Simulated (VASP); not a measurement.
Here is the system:

```
CELL_PARAMETERS angstrom
      0.00000     2.93111     2.93111
      2.93111     0.00000     2.93111
      2.93111     2.93111     0.00000
ATOMIC_POSITIONS crystal
  Hg 0.00000 0.00000 0.00000
  S  0.25000 0.25000 0.25000
```

The numbers are results of HSEsol screened hybrid, VASP's PBE PAW potentials (set 64) (plane waves; VASP), not measurements. Settings: 520 eV cut-off, 6×6×6 Γ-centred mesh, Gaussian smearing of 0.050 eV, potentials Hg S.

Q: Give the energy at these volumes per atom, relative to the lowest: 24.58, 25.39, 26.20, 27.01, 27.82 Å³.

A: 2.8, 0.0, 7.5, 23.6, 46.7 meV/atom. A third-order Birch-Murnaghan fit gives B0 = 66.5 GPa and B0′ = 4.9.

Measured: a 5.841 Å at 295 K (computed value off by +0.4 %), as given by Cardona et al., (2009), arXiv:0908.2634. The calculation is for a static lattice, while the measured a holds thermal and zero-point effects, which are part of the difference.

The compound is HgS in the zinc blende structure, metacinnabar; cinnabar is the stable form. It was relaxed first. The cell's shape comes from a PBE relaxation.
